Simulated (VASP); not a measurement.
# ScZn3 (P1) in VASP: single point with PBEsol

Aim: the single point of ScZn3 with PBEsol.

All numbers are computed with VASP 6.6.1; they aren't measurements. Logs are shortened: lines on timing, memory, paths and dates and some standing lists are left out, and cuts for length are marked.

## 1. The cell of the first run

The typed cell holds 4 atoms: a = 4.308 Å, b = 4.299 Å, c = 4.406 Å, α = 61.72°, β = 61.28°, γ = 60.75°.

## 2. Single point, PBEsol

The input, INCAR:

```
SYSTEM = ScZn3
PREC = Accurate ; ENCUT = 520
EDIFF = 1E-7 ; ISMEAR = 1
SIGMA = 0.15 ; LREAL = .FALSE.
LASPH = .TRUE. ; NELM = 60
ALGO = Normal ; ISIF = 2
LWAVE = .FALSE. ; LCHARG = .FALSE.
GGA = PS ; NBANDS = 32
```

The input, KPOINTS:

```
Automatic mesh
0
G
  6 6 6
  0 0 0
```

The input, POSCAR:

```
ScZn3
1.0
   -0.0317800000      3.0525100000      3.0404400000
    3.0341200000     -0.0371000000      3.0457600000
    3.1028400000      3.1265600000     -0.1058200000
Sc Zn
1 3
Direct
    0.9909200000      0.9929400000      0.0053600000
    0.2382700000      0.2608500000      0.2472300000
    0.7600000000      0.7370200000      0.7546500000
    0.4928600000      0.5081400000      0.4949600000
```

Potentials or basis: VASP PAW PBE potentials, release 64 (Sc_sv, Zn).

Launch:

```console
> cat potpaw_PBE.64/Sc_sv/POTCAR potpaw_PBE.64/Zn/POTCAR > POTCAR
> mpirun -np 1 vasp_std > vasp.out
```

OUTCAR:

```text
SYSTEM = ScZn3
   PREC = Accurate
   ENCUT = 520
   EDIFF = 1E-7
   ISMEAR = 1
   LREAL = .FALSE.
   LASPH = .TRUE.
   NELM = 60
   ISIF = 2
   GGA = PS

 ion  position               nearest neighbor table
   1  0.991  0.993  0.005-   3 2.59   2 2.61   3 2.65   2 2.66   2 2.68   3 2.74   3 2.75   2 2.78
                             4 3.04   4 3.07   4 3.08   4 3.10   4 3.14   4 3.15
   2  0.238  0.261  0.247-   1 2.61   4 2.63   4 2.65   1 2.66   1 2.68   4 2.68   4 2.76   1 2.78
                             3 3.02   3 3.04
   3  0.760  0.737  0.755-   1 2.59   4 2.61   1 2.65   4 2.65   4 2.72   1 2.74   4 2.75   1 2.75
                             2 3.02   2 3.04
   4  0.493  0.508  0.495-   3 2.61   2 2.63   2 2.65   3 2.65   2 2.68   3 2.72   3 2.75   2 2.76
                             1 3.04   1 3.07   1 3.08   1 3.10   1 3.14   1 3.15

  Warning from LATTYP: Got some problem with cell dimensions!
  Tried to take original basis but could not verify dimensions!
  LATTYP: Found a triclinic cell.
 ALAT       =     7.5792799667
 B/A-ratio  =     0.5672428452
 C/A-ratio  =     0.5860553731
 COS(alpha) =     0.0039109362
 COS(beta)  =     0.3101046811
 COS(gamma) =     0.8590232879

  Lattice vectors:

 A1 = (   2.9654000000,  -3.2007600000,   6.1973400000)
 A2 = (   3.0341200000,  -0.0371000000,   3.0457600000)
 A3 = (  -3.1346200000,  -0.0740500000,   3.1462600000)

Analysis of symmetry for initial positions (statically):
=====================================================================
 Subroutine PRICEL returns:
 Original cell was already a primitive cell.

 Routine SETGRP: Setting up the symmetry group for a
 triclinic supercell.

 Subroutine GETGRP returns: Found  1 space group operations
 (whereof  1 operations were pure point group operations)
 out of a pool of  2 trial point group operations.

The static configuration has the point symmetry C_1 .

Analysis of symmetry for dynamics (positions and initial velocities):
=====================================================================
 Subroutine PRICEL returns:
 Original cell was already a primitive cell.

 Routine SETGRP: Setting up the symmetry group for a
 triclinic supercell.

 Subroutine GETGRP returns: Found  1 space group operations
 (whereof  1 operations were pure point group operations)
 out of a pool of  2 trial point group operations.

The dynamic configuration has the point symmetry C_1 .

 Subroutine INISYM returns: Found  1 space group operations
 (whereof  1 operations are pure point group operations),
 and found     1 'primitive' translations

----------------------------------------------------------------------------------------

                                     Primitive cell

  volume of cell :      59.3230

  direct lattice vectors                    reciprocal lattice vectors
    -0.031780000  3.052510000  3.040440000    -0.160457458  0.164718047  0.161850646
     3.034120000 -0.037100000  3.045760000     0.165688296 -0.158970860  0.161333791
     3.102840000  3.126560000 -0.105820000     0.158623226  0.157137140 -0.156102947

  length of vectors
     4.308491924  4.299292333  4.406153807     0.281201462  0.280629538  0.272436302

  position of ions in fractional coordinates (direct lattice)
     0.990920000  0.992940000  0.005360000
     0.238270000  0.260850000  0.247230000
     0.760000000  0.737020000  0.754650000
     0.492860000  0.508140000  0.494960000

  ion indices of the primitive-cell ions
   primitive index   ion index
                 1           1
                 2           2
                 3           3
                 4           4

----------------------------------------------------------------------------------------

 KPOINTS: Automatic mesh

Automatic generation of k-mesh.
 Grid dimensions read from file:
 generate k-points for:    6    6    6

 Generating k-lattice:

  Cartesian coordinates                     Fractional coordinates (reciprocal lattice)
    -0.026742910  0.027453008  0.026975108     0.166666667  0.000000000  0.000000000
     0.027614716 -0.026495143  0.026888965     0.000000000  0.166666667 -0.000000000
     0.026437204  0.026189523 -0.026017158    -0.000000000  0.000000000  0.166666667

  Length of vectors
     0.046866910  0.046771590  0.045406050

  Shift w.r.t. Gamma in fractional coordinates (k-lattice)
     0.000000000  0.000000000  0.000000000

 Subroutine IBZKPT returns following result:
 ===========================================

 Found    112 irreducible k-points:

 Following reciprocal coordinates:
            Coordinates               Weight
  0.000000  0.000000  0.000000      1.000000
  0.166667 -0.000000 -0.000000      2.000000
  0.333333  0.000000  0.000000      2.000000
  0.500000  0.000000 -0.000000      1.000000
  0.000000  0.166667  0.000000      2.000000
  0.166667  0.166667  0.000000      2.000000
[... 16 lines left out ...]
  0.333333  0.000000  0.166667      2.000000
  0.500000  0.000000  0.166667      2.000000
 [... further k-points ...]
   k-points           NKPTS =    112   k-points in BZ     NKDIM =    112   number of bands    NBANDS=     32
   number of dos      NEDOS =    301   number of ions     NIONS =      4
   total plane-waves  NPLWV =  36864
   dimension x,y,z NGX =    32 NGY =   32 NGZ =   36
   dimension x,y,z NGXF=    64 NGYF=   64 NGZF=   72
   ions per type =               1   3
   NGX,Y,Z   is equivalent  to a cutoff of  12.35, 12.37, 13.58 a.u.
   NGXF,Y,Z  is equivalent  to a cutoff of  24.69, 24.75, 27.17 a.u.
 SYSTEM =  ScZn3
   PREC   = accura    normal or accurate (medium, high low for compatibility)
   ISTART =      0    job   : 0-new  1-cont  2-samecut
   ICHARG =      2    charge: 1-file 2-atom 10-const
   ISPIN  =      1    spin polarized calculation?
   LNONCOLLINEAR =      F non collinear calculations
   LSORBIT =      F    spin-orbit coupling
   LASPH  =      T    aspherical Exc in radial PAW
   ENCUT  =  520.0 eV  38.22 Ry    6.18 a.u.   8.01  7.99  8.19*2*pi/ulx,y,z
   NELM   =     60;   NELMIN=  2; NELMDL= -5     # of ELM steps
   EDIFF  = 0.1E-06   stopping-criterion for ELM
   LREAL  =      F    real-space projection
   EDIFFG = 0.1E-05   stopping-criterion for IOM
   NSW    =      0    number of steps for IOM
   IBRION =     -1    ionic relax: 0-MD 1-quasi-New 2-CG
   NFREE  =      0    steps in history (QN), initial steepest desc. (CG)
   ISIF   =      2    stress and relaxation
   ISYM   =      2    0-nonsym 1-usesym 2-fastsym
   POTIM  = 0.5000    time-step for ionic-motion
   TEBEG  =    0.0;   TEEND  =   0.0 temperature during run
   PSTRESS=    0.0 pullay stress
   NELECT =      47.0000    total number of electrons
   NUPDOWN=      -1.0000    fix difference up-down
   EMIN   =  10.00;   EMAX   =-10.00  energy-range for DOS
   EFERMI =   0.00;   METHOD = LEGACY
   ISMEAR =     1;   SIGMA  =   0.15  broadening in eV -4-tet -1-fermi 0-gaus
   EFERMI_NEDOS =   21; number of points for ismear=-14 and -15
   IALGO  =     38    algorithm
   IMIX   =      4    mixing-type and parameters
     AMIX     =   0.40;   BMIX     =  1.00
     AMIX_MAG =   1.60;   BMIX_MAG =  1.00
  volume/ion in A,a.u.               =      14.83       100.08
  Fermi-wavevector in a.u.,A,eV,Ry     =   1.514838  2.862629 31.221769  2.294735
  Thomas-Fermi vector in A             =   2.624442
   LORBIT       =      0    0 simple, 1 ext, 2 COOP (PROOUT), +10 PAW based schemes
   GGA     = PS    functional components
   LHFCALC =     F    Hartree Fock is set to
   AEXX    =    0.0000 exact exchange contribution
   IVDW    =     0    specifies the selected vdW correction
   LEPSILON=     F    determine dielectric tensor
   LRPA    =     F    only Hartree local field effects (RPA)
 non-spin polarized calculation
 Methfessel and Paxton  Order N= 1 SIGMA  =   0.15
  energy-cutoff  :      520.00
  volume of cell :       59.32
 maximum number of plane-waves:      1610
   NGX = 17   NGY = 15   NGZ = 17

 number of electron      46.9999989 magnetization

 Free energy of the ion-electron system (eV)
  ---------------------------------------------------
  ext. energy  EPLUGINS =         0.00000000
  ---------------------------------------------------
  free energy    TOTEN  =       -12.48007810 eV

  energy without entropy =      -12.47789119  energy(sigma->0) =      -12.47934913

 E-fermi :   4.1661     XC(G=0): -11.9721

 val. band max:        4.1656461776   @ k =   0.3333   0.5000   0.1667
 cond. band min:       4.1695149276   @ k =  -0.1667  -0.3333   0.1667
 fundamental gap:      0.0038687501
 Fermi energy:         4.1660919245

 k-point     1 :       0.0000    0.0000    0.0000
  band No.  band energies     occupation
      1     -44.9078      2.00000
      2     -23.7221      2.00000
      3     -23.7133      2.00000
      4     -23.6978      2.00000
      5      -5.6070      2.00000
      6      -3.9885      2.00000
[... 24 lines left out ...]
     31      10.7110      0.00000
     32      10.9673      0.00000

 k-point     2 :       0.1667   -0.0000   -0.0000
  band No.  band energies     occupation
      1     -44.9074      2.00000
      2     -23.7232      2.00000
      3     -23.7144      2.00000
      4     -23.7050      2.00000
      5      -5.2508      2.00000
      6      -3.9234      2.00000
[... 24 lines left out ...]
     31       9.6588      0.00000
     32       9.8178      0.00000

 k-point     3 :       0.3333    0.0000    0.0000
  band No.  band energies     occupation
      1     -44.9066      2.00000
      2     -23.7265      2.00000
      3     -23.7181      2.00000
      4     -23.7163      2.00000
      5      -4.3223      2.00000
      6      -3.8123      2.00000
[... 24 lines left out ...]
     31       9.6216      0.00000
     32      10.0973      0.00000

 k-point     4 :       0.5000    0.0000   -0.0000
  band No.  band energies     occupation
      1     -44.9061      2.00000
      2     -23.7303      2.00000
      3     -23.7223      2.00000
      4     -23.7173      2.00000
      5      -3.8378      2.00000
      6      -3.7432      2.00000
[... 654 lines left out ...]
     31       9.7936      0.00000
     32       9.8596      0.00000

 k-point    23 :       0.3333    0.0000    0.1667
  band No.  band energies     occupation
      1     -44.9065      2.00000
      2     -23.7300      2.00000
      3     -23.7186      2.00000
      4     -23.7122      2.00000
      5      -4.4066      2.00000
      6      -3.8355      2.00000
[... 24 lines left out ...]
     31      10.3167      0.00000
     32      10.4252      0.00000

 k-point    24 :       0.5000    0.0000    0.1667
  band No.  band energies     occupation
      1     -44.9060      2.00000
      2     -23.7321      2.00000
      3     -23.7208      2.00000
      4     -23.7193      2.00000
      5      -3.8846      2.00000
      6      -3.7951      2.00000
[... 24 lines left out ...]
     31      10.6599      0.00000
     32      11.2917      0.00000

 [... further k-points ...]

------------------------ aborting loop because EDIFF is reached ----------------------------------------

  FORCE on cell =-STRESS in cart. coord.  units (eV):
  Direction    XX          YY          ZZ          XY          YZ          ZX
  --------------------------------------------------------------------------------------
  -------------------------------------------------------------------------------------
  Total        1.5713677      1.3789593      1.5129409     -0.3635633      0.9806527      1.5147451
  in kB       42.4389813     37.2424787     40.8610095     -9.8189984     26.4851459     40.9097374
  external PRESSURE =      40.1808232 kB  Pullay stress =       0.0000000 kB

 VOLUME and BASIS-vectors are now :
 -----------------------------------------------------------------------------
  energy-cutoff  :      520.00
  volume of cell :       59.32
      direct lattice vectors                 reciprocal lattice vectors
    -0.031780000  3.052510000  3.040440000    -0.160457458  0.164718047  0.161850646
     3.034120000 -0.037100000  3.045760000     0.165688296 -0.158970860  0.161333791
     3.102840000  3.126560000 -0.105820000     0.158623226  0.157137140 -0.156102947

 POSITION                                       TOTAL-FORCE (eV/Angst)
 -----------------------------------------------------------------------------------
      2.99784      3.00471      6.03652         0.130419      0.081121      0.440112
      1.55099      1.49062      1.49277        -0.039948      0.311719     -0.241759
      4.55361      4.65202      4.47566        -0.040692     -0.532418     -0.139083
      3.06188      3.03313      2.99381        -0.049779      0.139578     -0.059270
 -----------------------------------------------------------------------------------
    total drift:                               -0.000037      0.000397     -0.000006

  FREE ENERGIE OF THE ION-ELECTRON SYSTEM (eV)
  ---------------------------------------------------
  free  energy   TOTEN  =       -12.4800780979 eV

  energy  without entropy=      -12.4778911893  energy(sigma->0) =      -12.47934913
```

Wall time 2.5 min (1 thread of Intel Xeon Platinum 8375C at 2.90GHz (Ice Lake), shared host); peak memory 0.31 GiB.

What came out:

| Item | Value |
| --- | --- |
| Free energy | -12.4801 eV |
| Pressure | 4.0 GPa |
| Largest force | 0.552 eV/Å |

Forces in eV/Å, atoms in the order of the input:
```
Sc   0.130  0.081  0.440
Zn  -0.040  0.312 -0.242
Zn  -0.041 -0.532 -0.139
Zn  -0.050  0.140 -0.059
```

Levels at points of the mesh, in eV from the Fermi level:
```
           k point  band 22  band 23  band 24  band 25  band 26  band 27
(0.00, 0.00, 0.00)    -0.82    -0.71     1.68     1.70     1.76     2.97
(0.50, 0.00, 0.00)    -1.40    -1.17     1.31     1.35     1.73     1.85
(0.00, 0.50, 0.00)    -1.23    -1.09     1.14     1.49     1.77     1.86
(0.50, 0.50, 0.00)    -2.75    -1.84    -1.68     1.48     1.77     1.83
(0.00, 0.00, 0.50)    -1.24    -0.99     1.43     1.67     1.77     1.86
(0.50, 0.00, 0.50)    -2.73    -1.96    -1.51     1.51     1.71     1.89
(0.00, 0.50, 0.50)    -2.77    -1.97    -1.59     1.55     1.74     1.80
(0.50, 0.50, 0.50)    -1.38    -1.17     1.17     1.24     1.78     1.87
```

Caveat: the PAW data sets were made with another functional, which shifts forces and pressure a little.
